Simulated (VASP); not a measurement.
# YSn3 (Pm-3m) in VASP: notebook

The runs below take YSn3 through single point, relaxation of cell and atoms, with PBEsol.

Everything below comes from runs of VASP 6.6.1. Logs are shortened: lines on timing, memory, paths and dates and some standing lists are left out, and cuts for length are marked.

## 1. The cell of the first run

Symmetry: Pm-3m, No. 221, cubic system. Conventional cell: a = 4.647 Å, b = 4.647 Å, c = 4.647 Å, α = 90.00°, β = 90.00°, γ = 90.00°. Within 4.3 Å of Y (site symmetry m-3m) lie 12 Sn at 3.29 Å. Within 4.3 Å of Sn (site symmetry 4/mmm) lie 4 Y at 3.29 Å and 8 Sn at 3.29 Å.

## 2. Single point, PBEsol

INCAR reads:

```
SYSTEM = YSn3
PREC = Accurate ; ENCUT = 520
EDIFF = 1E-6 ; ISMEAR = 0
SIGMA = 0.1 ; LREAL = .FALSE.
LASPH = .TRUE. ; NELM = 60
ALGO = Fast ; ISIF = 2
LWAVE = .FALSE. ; LCHARG = .FALSE.
GGA = PS ; NBANDS = 34
```

KPOINTS reads:

```
regular mesh
0
G
  10 10 10
  0 0 0
```

POSCAR reads:

```
YSn3
1.0
    4.6471340304      0.0000000000      0.0000000000
    0.0000000000      4.6471340304      0.0000000000
    0.0000000000      0.0000000000      4.6471340304
Y Sn
1 3
Direct
    0.0000000000      0.0000000000      0.0000000000
    0.0000000000      0.5000000000      0.5000000000
    0.5000000000      0.0000000000      0.5000000000
    0.5000000000      0.5000000000      0.0000000000
```

Potentials or basis: VASP PAW PBE potentials, release 64 (Y_sv, Sn_d).

Started as:

```sh
cat potpaw_PBE.64/Y_sv/POTCAR potpaw_PBE.64/Sn_d/POTCAR > POTCAR
mpirun -np 1 vasp_std > vasp.out
```

OUTCAR:

```text
SYSTEM = YSn3
   PREC = Accurate
   ENCUT = 520
   EDIFF = 1E-6
   ISMEAR = 0
   LREAL = .FALSE.
   LASPH = .TRUE.
   NELM = 60
   ISIF = 2
   GGA = PS

 ion  position               nearest neighbor table
   1  0.000  0.000  0.000-   2 3.29   3 3.29   4 3.29   2 3.29   3 3.29   2 3.29   4 3.29   2 3.29
                             3 3.29   4 3.29   3 3.29   4 3.29
   2  0.000  0.500  0.500-   1 3.29   3 3.29   4 3.29   1 3.29   4 3.29   1 3.29   3 3.29   1 3.29
                             3 3.29   4 3.29   4 3.29   3 3.29
   3  0.500  0.000  0.500-   1 3.29   2 3.29   4 3.29   1 3.29   4 3.29   2 3.29   4 3.29   4 3.29
                             1 3.29   2 3.29   1 3.29   2 3.29
   4  0.500  0.500  0.000-   1 3.29   2 3.29   3 3.29   2 3.29   3 3.29   1 3.29   3 3.29   3 3.29
                             1 3.29   2 3.29   2 3.29   1 3.29

  LATTYP: Found a simple cubic cell.
 ALAT       =     4.6471340304

  Lattice vectors:

 A1 = (   4.6471340304,   0.0000000000,   0.0000000000)
 A2 = (   0.0000000000,   4.6471340304,   0.0000000000)
 A3 = (   0.0000000000,   0.0000000000,   4.6471340304)

Analysis of symmetry for initial positions (statically):
=====================================================================
 Subroutine PRICEL returns:
 Original cell was already a primitive cell.

 Routine SETGRP: Setting up the symmetry group for a
 simple cubic supercell.

 Subroutine GETGRP returns: Found 48 space group operations
 (whereof 48 operations were pure point group operations)
 out of a pool of 48 trial point group operations.

The static configuration has the point symmetry O_h .

Analysis of symmetry for dynamics (positions and initial velocities):
=====================================================================
 Subroutine PRICEL returns:
 Original cell was already a primitive cell.

 Routine SETGRP: Setting up the symmetry group for a
 simple cubic supercell.

 Subroutine GETGRP returns: Found 48 space group operations
 (whereof 48 operations were pure point group operations)
 out of a pool of 48 trial point group operations.

The dynamic configuration has the point symmetry O_h .

 Subroutine INISYM returns: Found 48 space group operations
 (whereof 48 operations are pure point group operations),
 and found     1 'primitive' translations

----------------------------------------------------------------------------------------

                                     Primitive cell

  volume of cell :     100.3588

  direct lattice vectors                    reciprocal lattice vectors
     4.647134030  0.000000000  0.000000000     0.215186391  0.000000000  0.000000000
[... 88 lines left out ...]
   ENCUT  =  520.0 eV  38.22 Ry    6.18 a.u.   8.64  8.64  8.64*2*pi/ulx,y,z
   NELM   =     60;   NELMIN=  2; NELMDL= -5     # of ELM steps
   EDIFF  = 0.1E-05   stopping-criterion for ELM
   LREAL  =      F    real-space projection
[... 7 lines left out ...]
   TEBEG  =    0.0;   TEEND  =   0.0 temperature during run
   PSTRESS=    0.0 pullay stress
   NELECT =      53.0000    total number of electrons
   NUPDOWN=      -1.0000    fix difference up-down
   EMIN   =  10.00;   EMAX   =-10.00  energy-range for DOS
   EFERMI =   0.00;   METHOD = LEGACY
   ISMEAR =     0;   SIGMA  =   0.10  broadening in eV -4-tet -1-fermi 0-gaus
   EFERMI_NEDOS =   21; number of points for ismear=-14 and -15
   IALGO  =     68    algorithm
   IMIX   =      4    mixing-type and parameters
     AMIX     =   0.40;   BMIX     =  1.00
     AMIX_MAG =   1.60;   BMIX_MAG =  1.00
  volume/ion in A,a.u.               =      25.09       169.31
  Fermi-wavevector in a.u.,A,eV,Ry     =   1.323269  2.500616 23.824370  1.751042
  Thomas-Fermi vector in A             =   2.452890
   LORBIT       =      0    0 simple, 1 ext, 2 COOP (PROOUT), +10 PAW based schemes
   GGA     = PS    functional components
   LHFCALC =     F    Hartree Fock is set to
   AEXX    =    0.0000 exact exchange contribution
   IVDW    =     0    specifies the selected vdW correction
   LEPSILON=     F    determine dielectric tensor
   LRPA    =     F    only Hartree local field effects (RPA)
 non-spin polarized calculation
 RMM-DIIS sequential band-by-band and
 Gauss-broadening in eV      SIGMA  =   0.10
  energy-cutoff  :      520.00
  volume of cell :      100.36
 maximum number of plane-waves:      2730
 NGX is ok and might be reduce to    36
   NGX = 17   NGY = 17   NGZ = 17

 number of electron      52.9999964 magnetization

 Free energy of the ion-electron system (eV)
  ---------------------------------------------------
  ext. energy  EPLUGINS =         0.00000000
  ---------------------------------------------------
  free energy    TOTEN  =       -21.59606475 eV

  energy without entropy =      -21.58284427  energy(sigma->0) =      -21.58945451

 E-fermi :   8.1173     XC(G=0): -10.8214

 val. band max:        8.1055417057   @ k =   0.4000   0.3000   0.0000
 cond. band min:       8.1260098613   @ k =   0.4000   0.1000   0.1000
 fundamental gap:      0.0204681555
 Fermi energy:         8.1173015061

 k-point     1 :       0.0000    0.0000    0.0000
  band No.  band energies     occupation
      1     -35.0504      2.00000
      2     -15.0912      2.00000
      3     -15.0912      2.00000
      4     -15.0912      2.00000
      5     -13.4658      2.00000
      6     -13.4658      2.00000
[... 877 lines left out ...]
     33      11.3794      0.00000
     34      12.2941      0.00000

 [... further k-points ...]

------------------------ aborting loop because EDIFF is reached ----------------------------------------

  FORCE on cell =-STRESS in cart. coord.  units (eV):
  Direction    XX          YY          ZZ          XY          YZ          ZX
  --------------------------------------------------------------------------------------
  -------------------------------------------------------------------------------------
  Total       -0.0353975     -0.0353975     -0.0353975     -0.0000000     -0.0000000     -0.0000000
  in kB       -0.5651025     -0.5651025     -0.5651025     -0.0000000     -0.0000000     -0.0000000
  external PRESSURE =      -0.5651025 kB  Pullay stress =       0.0000000 kB

 VOLUME and BASIS-vectors are now :
 -----------------------------------------------------------------------------
  energy-cutoff  :      520.00
  volume of cell :      100.36
      direct lattice vectors                 reciprocal lattice vectors
     4.647134030  0.000000000  0.000000000     0.215186391  0.000000000  0.000000000
     0.000000000  4.647134030  0.000000000     0.000000000  0.215186391  0.000000000
     0.000000000  0.000000000  4.647134030     0.000000000  0.000000000  0.215186391

 POSITION                                       TOTAL-FORCE (eV/Angst)
 -----------------------------------------------------------------------------------
      0.00000      0.00000      0.00000         0.000000      0.000000      0.000000
      0.00000      2.32357      2.32357         0.000000      0.000000      0.000000
      2.32357      0.00000      2.32357         0.000000      0.000000      0.000000
      2.32357      2.32357      0.00000         0.000000      0.000000      0.000000
 -----------------------------------------------------------------------------------
    total drift:                                0.000000      0.000000      0.000000

  FREE ENERGIE OF THE ION-ELECTRON SYSTEM (eV)
  ---------------------------------------------------
  free  energy   TOTEN  =       -21.5960647548 eV

  energy  without entropy=      -21.5828442696  energy(sigma->0) =      -21.58945451
```

OSZICAR:

```text
N       E                     dE             d eps       ncg     rms          rms(c)
DAV:   1     0.508092997719E+03    0.50809E+03   -0.26493E+04  3896   0.233E+03
DAV:   2     0.437872676620E+02   -0.46431E+03   -0.45519E+03  3840   0.560E+02
DAV:   3    -0.189936332639E+02   -0.62781E+02   -0.61882E+02  4614   0.182E+02
DAV:   4    -0.220989701212E+02   -0.31053E+01   -0.30760E+01  5420   0.398E+01
[... 25 lines left out ...]
RMM:  30    -0.215960889419E+02    0.24219E-04   -0.25171E-05  4533   0.198E-02    0.114E-01
RMM:  31    -0.215960702922E+02    0.18650E-04   -0.30328E-05  4601   0.219E-02    0.759E-02
RMM:  32    -0.215960661620E+02    0.41302E-05   -0.15445E-05  4256   0.157E-02    0.525E-02
RMM:  33    -0.215960649900E+02    0.11720E-05   -0.95690E-06  3716   0.107E-02    0.374E-02
RMM:  34    -0.215960647548E+02    0.23521E-06   -0.63743E-06  3470   0.902E-03
   1 F= -.21596065E+02 E0= -.21589455E+02  d E =-.132205E-01
```

It took 4.2 min on 1 thread of AMD EPYC 9R45 (Zen 5), shared host; peak memory 0.31 GiB.

Results:

```
Free energy            : -21.5961 eV
Pressure               : -0.1 GPa
Band gap on the k mesh : zero (an odd number of electrons rules out a gap without spin polarisation)
```

Levels at points of the mesh, in eV from the Fermi level:
```tsv
k point	band 22	band 23	band 24	band 25	band 26	band 27	band 28	band 29	band 30	band 31
(0.00, 0.00, 0.00)	-5.32	-3.21	-3.21	-3.21	1.22	1.22	1.22	1.26	1.85	1.85
(0.50, 0.00, 0.00)	-4.53	-2.89	-2.89	-2.15	-0.39	-0.39	-0.02	0.58	1.36	2.35
(0.50, 0.50, 0.00)	-7.72	-4.96	-1.66	-1.66	-0.86	-0.17	0.54	0.54	1.58	1.77
(0.50, 0.50, 0.50)	-7.37	-5.23	-3.81	-3.81	-3.81	0.67	2.35	2.35	3.22	3.22
```

Caveat: the PAW data sets were made with another functional, which shifts forces and pressure a little; spin-orbit coupling is left out, which moves the levels of the heavy elements.

## 3. Single point, PBEsol

INCAR reads:

```
SYSTEM = YSn3
ALGO = Fast ; EDIFF = 1E-6
ENCUT = 520 ; GGA = PS
ISIF = 2 ; ISMEAR = 0
LASPH = .True. ; LCHARG = .False.
LREAL = .False. ; LWAVE = .False.
NBANDS = 34 ; NELM = 60
PREC = Accurate ; SIGMA = 0.1
```

KPOINTS reads:

```
k-points
0
Gamma
  12 12 12
  0 0 0
```

POSCAR is that of step 2.

Potentials or basis: VASP PAW PBE potentials, release 64 (Y_sv, Sn_d).

Started as:

```sh
cat potpaw_PBE.64/Y_sv/POTCAR potpaw_PBE.64/Sn_d/POTCAR > POTCAR
mpirun -np 1 vasp_std > vasp.out
```

OUTCAR:

```text
SYSTEM = YSn3
   EDIFF = 1E-6
   ENCUT = 520
   GGA = PS
   ISIF = 2
   ISMEAR = 0
   LASPH = .True.
   LREAL = .False.
   NELM = 60
   PREC = Accurate

 ion  position               nearest neighbor table
   1  0.000  0.000  0.000-   2 3.29   3 3.29   4 3.29   2 3.29   3 3.29   2 3.29   4 3.29   2 3.29
                             3 3.29   4 3.29   3 3.29   4 3.29
   2  0.000  0.500  0.500-   1 3.29   3 3.29   4 3.29   1 3.29   4 3.29   1 3.29   3 3.29   1 3.29
                             3 3.29   4 3.29   4 3.29   3 3.29
[... 1096 lines left out ...]
  -------------------------------------------------------------------------------------
  Total       -0.0798905     -0.0798905     -0.0798905      0.0000000      0.0000000     -0.0000000
  in kB       -1.2754102     -1.2754102     -1.2754102      0.0000000      0.0000000     -0.0000000
  external PRESSURE =      -1.2754102 kB  Pullay stress =       0.0000000 kB

 VOLUME and BASIS-vectors are now :
 -----------------------------------------------------------------------------
  energy-cutoff  :      520.00
  volume of cell :      100.36
      direct lattice vectors                 reciprocal lattice vectors
     4.647134030  0.000000000  0.000000000     0.215186391  0.000000000  0.000000000
     0.000000000  4.647134030  0.000000000     0.000000000  0.215186391  0.000000000
     0.000000000  0.000000000  4.647134030     0.000000000  0.000000000  0.215186391

 POSITION                                       TOTAL-FORCE (eV/Angst)
 -----------------------------------------------------------------------------------
      0.00000      0.00000      0.00000         0.000000      0.000000      0.000000
      0.00000      2.32357      2.32357         0.000000      0.000000      0.000000
      2.32357      0.00000      2.32357         0.000000      0.000000      0.000000
      2.32357      2.32357      0.00000         0.000000      0.000000      0.000000
 -----------------------------------------------------------------------------------
    total drift:                                0.000000      0.000000      0.000000

  FREE ENERGIE OF THE ION-ELECTRON SYSTEM (eV)
  ---------------------------------------------------
  free  energy   TOTEN  =       -21.5959752059 eV

  energy  without entropy=      -21.5811336922  energy(sigma->0) =      -21.58855445
```

Run time: 5.5 min. Hardware: 1 thread of AMD EPYC 9R45 (Zen 5), shared host; peak memory 0.37 GiB.

What came out:

- Free energy: -21.5960 eV
- Pressure: -0.1 GPa
- Band gap on the k mesh: zero (an odd number of electrons rules out a gap without spin polarisation)

Caveat: the PAW data sets were made with another functional, which shifts forces and pressure a little; spin-orbit coupling is left out, which moves the levels of the heavy elements.

(Continued in part 2 of 2.)

The gap in the log of VASP goes by the Fermi energy; the results here count the filled bands.